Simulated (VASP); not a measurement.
# SmZn3I2 (P6/mmm) in VASP: a series of runs

Runs on SmZn3I2. Level: PBE. Tasks: relaxation of cell and atoms.

All numbers are computed with VASP 6.6.1; they aren't measurements. Logs are shortened: lines on timing, memory, paths and dates and some standing lists are left out, and cuts for length are marked.

### 1 The cell of the first run

The structure is hexagonal, space group P6/mmm (No. 191). The conventional cell has a = 6.488 Å, b = 6.488 Å, c = 5.188 Å, α = 90.00°, β = 90.00°, γ = 120.00°. Sm (site symmetry 6/mmm) has 2 Zn at 2.59 Å within 3.4 Å. Within 3.4 Å of Zn (site symmetry -6m2) lie 2 I at 2.59 Å. Within 3.4 Å of Zn (site symmetry 6/mmm) lie 2 Sm at 2.59 Å. Within 3.4 Å of I (site symmetry -6m2) lie 2 Zn at 2.59 Å.

The cell was built from a structure type or drawn by symmetry, and may not be a known phase.

### 2 Relaxation of cell and atoms, PBE

Input file INCAR:

```
PREC = Accurate
ENCUT = 500
EDIFF = 1E-7
ISMEAR = 0
SIGMA = 0.2
LREAL = F
LASPH = T
NELM = 200
ALGO = Normal
ISIF = 3
LWAVE = F
LCHARG = F
GGA = PE
IBRION = 2
NSW = 36
EDIFFG = -0.08
GGA_COMPAT = F
NELMIN = 4
LMAXMIX = 6
```

Input file KPOINTS:

```
Automatic mesh
0
Gamma
  3 3 3
```

Input file POSCAR:

```
SmZn3I2
1.0
    6.4876590100      0.0000000000      0.0000000000
   -3.2438295100      5.6184775200      0.0000000000
    0.0000000000      0.0000000000      5.1882614900
Sm Zn I
1 3 2
Direct
    0.0000000000      0.0000000000      0.0000000000
    0.3333333300      0.6666666700      0.0000000000
    0.6666666700      0.3333333300      0.0000000000
    0.0000000000      0.0000000000      0.5000000000
    0.3333333300      0.6666666700      0.5000000000
    0.6666666700      0.3333333300      0.5000000000
```

Potentials or basis: VASP PAW PBE potentials, release 64 (Sm_3, Zn, I), 4f in core.

Command:

```console
$ cat potpaw_PBE.64/Sm_3/POTCAR potpaw_PBE.64/Zn/POTCAR potpaw_PBE.64/I/POTCAR > POTCAR
$ mpirun -np 1 vasp_std > vasp.out
```

OUTCAR:

```text
PREC = Accurate
   ENCUT = 500
   EDIFF = 1E-7
   ISMEAR = 0
   LREAL = F
   LASPH = T
   NELM = 200
   ISIF = 3
   GGA = PE
   IBRION = 2
   NSW = 36
   EDIFFG = -0.08
   NELMIN = 4

 ion  position               nearest neighbor table
   1  0.000  0.000  0.000-   4 2.59   4 2.59
   2  0.333  0.667  0.000-   5 2.59   5 2.59
   3  0.667  0.333  0.000-   6 2.59   6 2.59
   4  0.000  0.000  0.500-   1 2.59   1 2.59
   5  0.333  0.667  0.500-   2 2.59   2 2.59
   6  0.667  0.333  0.500-   3 2.59   3 2.59

  LATTYP: Found a hexagonal cell.
 ALAT       =     6.4876590100
 C/A-ratio  =     0.7997124205

  Lattice vectors:

 A1 = (   6.4876590100,   0.0000000000,   0.0000000000)
 A2 = (  -3.2438295100,   5.6184775200,   0.0000000000)
 A3 = (   0.0000000000,   0.0000000000,   5.1882614900)

Analysis of symmetry for initial positions (statically):
=====================================================================
 Subroutine PRICEL returns:
 Original cell was already a primitive cell.

 Routine SETGRP: Setting up the symmetry group for a
 hexagonal supercell.

 Subroutine GETGRP returns: Found 24 space group operations
 (whereof 24 operations were pure point group operations)
 out of a pool of 24 trial point group operations.

The static configuration has the point symmetry D_6h.

Analysis of symmetry for dynamics (positions and initial velocities):
=====================================================================
 Subroutine PRICEL returns:
 Original cell was already a primitive cell.

 Routine SETGRP: Setting up the symmetry group for a
 hexagonal supercell.

 Subroutine GETGRP returns: Found 24 space group operations
 (whereof 24 operations were pure point group operations)
 out of a pool of 24 trial point group operations.

The dynamic configuration has the point symmetry D_6h.

 Subroutine INISYM returns: Found 24 space group operations
 (whereof 24 operations are pure point group operations),
 and found     1 'primitive' translations

----------------------------------------------------------------------------------------

                                     Primitive cell

  volume of cell :     189.1161

  direct lattice vectors                    reciprocal lattice vectors
     6.487659010  0.000000000  0.000000000     0.154138804  0.088992080  0.000000000
    -3.243829510  5.618477520  0.000000000     0.000000000  0.177984160  0.000000000
     0.000000000  0.000000000  5.188261490     0.000000000  0.000000000  0.192742791

  length of vectors
     6.487659010  6.487659018  5.188261490     0.177984160  0.177984160  0.192742791

  position of ions in fractional coordinates (direct lattice)
     0.000000000  0.000000000  0.000000000
     0.333333330  0.666666670  0.000000000
     0.666666670  0.333333330  0.000000000
     0.000000000  0.000000000  0.500000000
     0.333333330  0.666666670  0.500000000
     0.666666670  0.333333330  0.500000000

  ion indices of the primitive-cell ions
   primitive index   ion index
                 1           1
                 2           2
                 3           3
                 4           4
                 5           5
                 6           6

----------------------------------------------------------------------------------------

 KPOINTS: Automatic mesh

Automatic generation of k-mesh.
 Grid dimensions read from file:
 generate k-points for:    3    3    3

 Generating k-lattice:

  Cartesian coordinates                     Fractional coordinates (reciprocal lattice)
     0.051379601  0.029664027  0.000000000     0.333333333  0.000000000  0.000000000
     0.000000000  0.059328053  0.000000000     0.000000000  0.333333333  0.000000000
     0.000000000  0.000000000  0.064247597     0.000000000  0.000000000  0.333333333

  Length of vectors
     0.059328053  0.059328053  0.064247597

  Shift w.r.t. Gamma in fractional coordinates (k-lattice)
     0.000000000  0.000000000  0.000000000

 Subroutine IBZKPT returns following result:
 ===========================================

 Found      6 irreducible k-points:

 Following reciprocal coordinates:
            Coordinates               Weight
  0.000000  0.000000  0.000000      1.000000
  0.333333 -0.000000  0.000000      6.000000
  0.333333  0.333333  0.000000      2.000000
  0.000000  0.000000  0.333333      2.000000
  0.333333 -0.000000  0.333333     12.000000
  0.333333  0.333333  0.333333      4.000000
   k-points           NKPTS =      6   k-points in BZ     NKDIM =      6   number of bands    NBANDS=     36
   number of dos      NEDOS =    301   number of ions     NIONS =      6
   total plane-waves  NPLWV =  92160
   dimension x,y,z NGX =    48 NGY =   48 NGZ =   40
   dimension x,y,z NGXF=    96 NGYF=   96 NGZF=   80
   ions per type =               1   3   2
   NGX,Y,Z   is equivalent  to a cutoff of  12.30, 12.30, 12.82 a.u.
   NGXF,Y,Z  is equivalent  to a cutoff of  24.60, 24.60, 25.63 a.u.
 SYSTEM =  unknown system
   PREC   = accura    normal or accurate (medium, high low for compatibility)
   ISTART =      0    job   : 0-new  1-cont  2-samecut
   ICHARG =      2    charge: 1-file 2-atom 10-const
   ISPIN  =      1    spin polarized calculation?
   LNONCOLLINEAR =      F non collinear calculations
   LSORBIT =      F    spin-orbit coupling
   LASPH  =      T    aspherical Exc in radial PAW
   ENCUT  =  500.0 eV  36.75 Ry    6.06 a.u.  11.83 11.83  9.46*2*pi/ulx,y,z
   NELM   =    200;   NELMIN=  4; NELMDL= -5     # of ELM steps
   EDIFF  = 0.1E-06   stopping-criterion for ELM
   LREAL  =      F    real-space projection
   EDIFFG = -.8E-01   stopping-criterion for IOM
   NSW    =     36    number of steps for IOM
   IBRION =      2    ionic relax: 0-MD 1-quasi-New 2-CG
   NFREE  =      1    steps in history (QN), initial steepest desc. (CG)
   ISIF   =      3    stress and relaxation
   ISYM   =      2    0-nonsym 1-usesym 2-fastsym
   POTIM  = 0.5000    time-step for ionic-motion
   TEBEG  =    0.0;   TEEND  =   0.0 temperature during run
   PSTRESS=    0.0 pullay stress
   NELECT =      61.0000    total number of electrons
   NUPDOWN=      -1.0000    fix difference up-down
   EMIN   =  10.00;   EMAX   =-10.00  energy-range for DOS
   EFERMI =   0.00;   METHOD = LEGACY
   ISMEAR =     0;   SIGMA  =   0.20  broadening in eV -4-tet -1-fermi 0-gaus
   EFERMI_NEDOS =   21; number of points for ismear=-14 and -15
   IALGO  =     38    algorithm
   IMIX   =      4    mixing-type and parameters
     AMIX     =   0.40;   BMIX     =  1.00
     AMIX_MAG =   1.60;   BMIX_MAG =  1.00
  volume/ion in A,a.u.               =      31.52       212.70
  Fermi-wavevector in a.u.,A,eV,Ry     =   1.122730  2.121652 17.150447  1.260522
  Thomas-Fermi vector in A             =   2.259392
   LORBIT       =      0    0 simple, 1 ext, 2 COOP (PROOUT), +10 PAW based schemes
   GGA     = PE    functional components
   LHFCALC =     F    Hartree Fock is set to
   AEXX    =    0.0000 exact exchange contribution
   IVDW    =     0    specifies the selected vdW correction
   LEPSILON=     F    determine dielectric tensor
   LRPA    =     F    only Hartree local field effects (RPA)
 conjugate gradient relaxation of ions
 non-spin polarized calculation
 Gauss-broadening in eV      SIGMA  =   0.20
  energy-cutoff  :      500.00
  volume of cell :      189.12
 maximum number of plane-waves:      4822
 NGX is ok and might be reduce to    48
   NGX = 23   NGY = 23   NGZ = 19

--------------------------------------- Ionic step        1  -------------------------------------------

 number of electron      61.0000005 magnetization

 Free energy of the ion-electron system (eV)
  ---------------------------------------------------
  ext. energy  EPLUGINS =         0.00000000
  ---------------------------------------------------
  free energy    TOTEN  =        -7.55419748 eV

  energy without entropy =       -7.42019304  energy(sigma->0) =       -7.48719526

------------------------ aborting loop because EDIFF is reached ----------------------------------------

  FORCE on cell =-STRESS in cart. coord.  units (eV):
  Direction    XX          YY          ZZ          XY          YZ          ZX
  --------------------------------------------------------------------------------------
  -------------------------------------------------------------------------------------
  Total       -3.9448778     -3.9448778     18.3763059      0.0000000     -0.0000000      0.0000000
  in kB      -33.4207055    -33.4207056    155.6826711      0.0000000     -0.0000000      0.0000000
  external PRESSURE =      29.6137533 kB  Pullay stress =       0.0000000 kB
[... 101 lines left out ...]
  FREE ENERGIE OF THE ION-ELECTRON SYSTEM (eV)
  ---------------------------------------------------
  free  energy   TOTEN  =        -9.1997735551 eV

  energy  without entropy=       -9.1061259695  energy(sigma->0) =       -9.15294976

[... ionic steps 4 to 7 ...]

--------------------------------------- Ionic step        8  -------------------------------------------

 number of electron      61.0000021 magnetization

------------------------ aborting loop because EDIFF is reached ----------------------------------------

  FORCE on cell =-STRESS in cart. coord.  units (eV):
  Direction    XX          YY          ZZ          XY          YZ          ZX
  --------------------------------------------------------------------------------------
  -------------------------------------------------------------------------------------
  Total       -0.0396831     -0.0396831      0.9701576      0.0000000     -0.0000000      0.0000000
  in kB       -0.3729737     -0.3729737      9.1183244      0.0000000     -0.0000000      0.0000000
  external PRESSURE =       2.7907923 kB  Pullay stress =       0.0000000 kB
[... 65 lines left out ...]
  energy  without entropy=       -9.5350180910  energy(sigma->0) =       -9.57920288

--------------------------------------- Ionic step       10  -------------------------------------------

 number of electron      61.0000046 magnetization

 Free energy of the ion-electron system (eV)
  ---------------------------------------------------
  ext. energy  EPLUGINS =         0.00000000
  ---------------------------------------------------
  free energy    TOTEN  =        -9.62799105 eV

  energy without entropy =       -9.54387498  energy(sigma->0) =       -9.58593302

 E-fermi :   3.3578     XC(G=0):  -9.4017

 val. band max:        3.3074806414   @ k =   0.3333  -0.0000   0.3333
 cond. band min:       3.4452609590   @ k =   0.3333   0.3333   0.0000
 fundamental gap:      0.1377803176
 Fermi energy:         3.3578214433

 k-point     1 :       0.0000    0.0000    0.0000
  band No.  band energies     occupation
      1     -38.7404      2.00000
      2     -18.1321      2.00000
      3     -18.0565      2.00000
      4     -18.0565      2.00000
      5     -10.6566      2.00000
      6      -8.6668      2.00000
[... 256 lines left out ...]
  FREE ENERGIE OF THE ION-ELECTRON SYSTEM (eV)
  ---------------------------------------------------
  free  energy   TOTEN  =        -9.6279910529 eV

  energy  without entropy=       -9.5438749780  energy(sigma->0) =       -9.58593302

 reached required accuracy - stopping structural energy minimisation
```

Run time: 4.9 min. Hardware: 1 thread of Intel Xeon Platinum 8488C (Sapphire Rapids), shared host; peak memory 0.33 GiB.

Results:

```
Free energy                           : -9.6280 eV
Relaxed volume                        : 28.40 Å³/atom
Relaxed cell                          : a = 5.639 Å, b = 5.639 Å, c = 6.187 Å, α = 90.00°, β = 90.00°, γ = 120.00°
Space group after relaxing (to 0.1 Å) : P6/mmm (No. 191)
Energy gained by relaxing             : 345.6 meV/atom
Ionic steps                           : 10
Pressure after relaxing               : 0.2 GPa
Band gap on the k mesh                : zero (an odd number of electrons rules out a gap without spin polarisation)
```

Step by step:
```tsv
step	energy change (eV)	largest force (eV/Å)	pressure (GPa)	volume (Å³)
1	0.0000	0.0000	2.96	189.12
2	-1.6051	0.0000	-1.66	203.51
3	-1.6456	0.0000	-2.20	205.69
4	-1.6505	0.0000	-2.33	206.37
5	-1.8803	0.0000	-1.69	192.39
6	-2.0619	0.0000	-0.17	174.17
7	-2.0679	0.0000	0.53	168.75
8	-2.0694	0.0000	0.28	170.47
9	-2.0692	0.0000	0.38	169.78
10	-2.0738	0.0000	0.19	170.39
```

Final structure:
```yaml
crystal:
  lattice:
    - [5.63900, 0.00000, 0.00000]
    - [-2.81950, 4.88352, 0.00000]
    - [0.00000, 0.00000, 6.18748]
  atoms:
    - { symbol: Sm, position: [0.00000, 0.00000, 0.00000] }
    - { symbol: Zn, position: [0.33333, 0.66667, 0.00000] }
    - { symbol: Zn, position: [0.66667, 0.33333, 0.00000] }
    - { symbol: Zn, position: [0.00000, 0.00000, 0.50000] }
    - { symbol: I, position: [0.33333, 0.66667, 0.50000] }
    - { symbol: I, position: [0.66667, 0.33333, 0.50000] }
```

Levels at points of the mesh, in eV from the Fermi level:
```csv
k point,band 27,band 28,band 29,band 30,band 31,band 32,band 33,band 34
"(0.00, 0.00, 0.00)",-2.45,-2.28,-2.28,-0.39,-0.39,-0.17,1.44,1.44
```

Caveat: the k points lie up to 0.43 Å⁻¹ apart in the final cell, too coarse for converged energies and pressures of a metal; the electronic state changed during the relaxation; a cell axis changed by over 15 % at a fixed basis, so the end point is rough; spin-orbit coupling is left out, which moves the levels of the heavy elements; the 4f electrons are frozen in the core, so they carry no moment and show no levels; an odd number of electrons without spin polarisation forces a metal; a magnetic or distorted state may lie lower; the run has no spin polarisation.

### 3 Relaxation of cell and atoms, PBE

This run uses another cell than the first one, of 25.98 Å³/atom.

Input file INCAR:

```
SYSTEM = SmZn3I2
ALGO = Normal ; EDIFF = 1E-7
EDIFFG = -0.08 ; ENCUT = 500
GGA = PE ; GGA_COMPAT = .False.
IBRION = 2 ; ISIF = 3
ISMEAR = 0 ; LASPH = .True.
LCHARG = .False. ; LMAXMIX = 6
LREAL = .False. ; LWAVE = .False.
NELM = 200 ; NELMIN = 4
NSW = 36 ; PREC = Accurate
SIGMA = 0.2
```

Input file KPOINTS:

```
k-points
0
Gamma
  3 3 4
  0 0 0
```

Input file POSCAR:

```
SmZn3I2
1.0
    6.8950513000      0.0000000000      0.0000000000
   -3.4475256500      5.9712895900      0.0000000000
    0.0000000000      0.0000000000      3.7854803400
Sm Zn I
1 3 2
Direct
    0.0000000000      0.0000000000      0.0000000000
    0.5000000000      0.0000000000      0.5000000000
    0.5000000000      0.5000000000      0.5000000000
    0.0000000000      0.5000000000      0.5000000000
    0.3333333300      0.6666666700      0.0000000000
    0.6666666700      0.3333333300      0.0000000000
```

Potentials or basis: VASP PAW PBE potentials, release 64 (Sm_3, Zn, I), 4f in core.

Command:

```console
$ cat potpaw_PBE.64/Sm_3/POTCAR potpaw_PBE.64/Zn/POTCAR potpaw_PBE.64/I/POTCAR > POTCAR
$ mpirun -np 1 vasp_std > vasp.out
```

Run time: 21 min. Hardware: 1 thread of Intel Xeon Platinum 8488C (Sapphire Rapids), shared host; peak memory 0.28 GiB.

It converged, with:

```yaml
Free_energy: -11.1903 eV
Relaxed_volume: 26.98 Å³/atom
Relaxed_cell: a = 5.674 Å, b = 5.674 Å, c = 5.806 Å, α = 90.00°, β = 90.00°, γ = 120.00°
Space_group_after_relaxing_to_0.1_Å: P6/mmm (No. 191)
Energy_gained_by_relaxing: 558.4 meV/atom
Ionic_steps: 18
Pressure_after_relaxing: 0.0 GPa
Band_gap_on_the_k_mesh: zero (an odd number of electrons rules out a gap without spin polarisation)
```

Stress tensor (GPa, compression positive):
```
 0.16  0.00  0.00
 0.00  0.16  0.00
 0.00  0.00 -0.35
```

The path:
```
step  energy change (eV)  largest force (eV/Å)  pressure (GPa)  volume (Å³)
   1              0.0000                0.0000            6.82       155.86
   2             -0.9377                0.0000           -0.02       181.74
   3             -0.9890                0.0000           -1.15       189.16
   4             -0.9915                0.0000           -1.47       191.65
   5             -1.2212                0.0000           -1.55       186.70
   6             -1.9963                0.0000           -1.02       170.30
   7             -2.2530                0.0000           13.41       132.56
   8             -2.6044                0.0000            0.56       158.95
   9             -3.0290                0.0000            4.39       146.00
  10             -3.0084                0.0000            5.43       143.85
  11             -3.0761                0.0000            5.50       144.65
  12             -3.0854                0.0000            5.58       145.18
  13             -3.1959                0.0000            4.07       148.92
  14             -3.3438                0.0000            0.42       160.31
  15             -3.3455                0.0000            0.08       161.61
  16             -3.3454                0.0000           -0.01       161.96
  17             -3.3481                0.0000           -0.01       161.92
  18             -3.3505                0.0000           -0.01       161.88
```

Final structure:
```
Sm Zn I
1.0
     5.67403    0.00000    0.00000
    -2.83702    4.91386    0.00000
     0.00000    0.00000    5.80602
Sm Zn I
1 3 2
Cartesian
  0.0000 0.0000 0.0000
  2.8370 0.0000 2.9030
  1.4185 2.4569 2.9030
  -1.4185 2.4569 2.9030
  0.0000 3.2759 0.0000
  2.8370 1.6380 0.0000
```

Levels at points of the mesh, in eV from the Fermi level:
```
           k point  band 28  band 29  band 30  band 31  band 32  band 33
(0.00, 0.00, 0.00)    -2.79    -0.38     0.61     0.61     0.68     0.68
(0.00, 0.00, 0.50)    -1.70    -0.52    -0.52    -0.42    -0.42    -0.15
```

Caveat: the k points lie up to 0.43 Å⁻¹ apart in the final cell, too coarse for converged energies and pressures of a metal; the electronic state changed during the relaxation; a cell axis changed by over 15 % at a fixed basis, so the end point is rough; spin-orbit coupling is left out, which moves the levels of the heavy elements; the 4f electrons are frozen in the core, so they carry no moment and show no levels; an odd number of electrons without spin polarisation forces a metal; a magnetic or distorted state may lie lower; the run has no spin polarisation. Spin polarisation is off, so any magnetic state and its effect on volume and gap are missing.
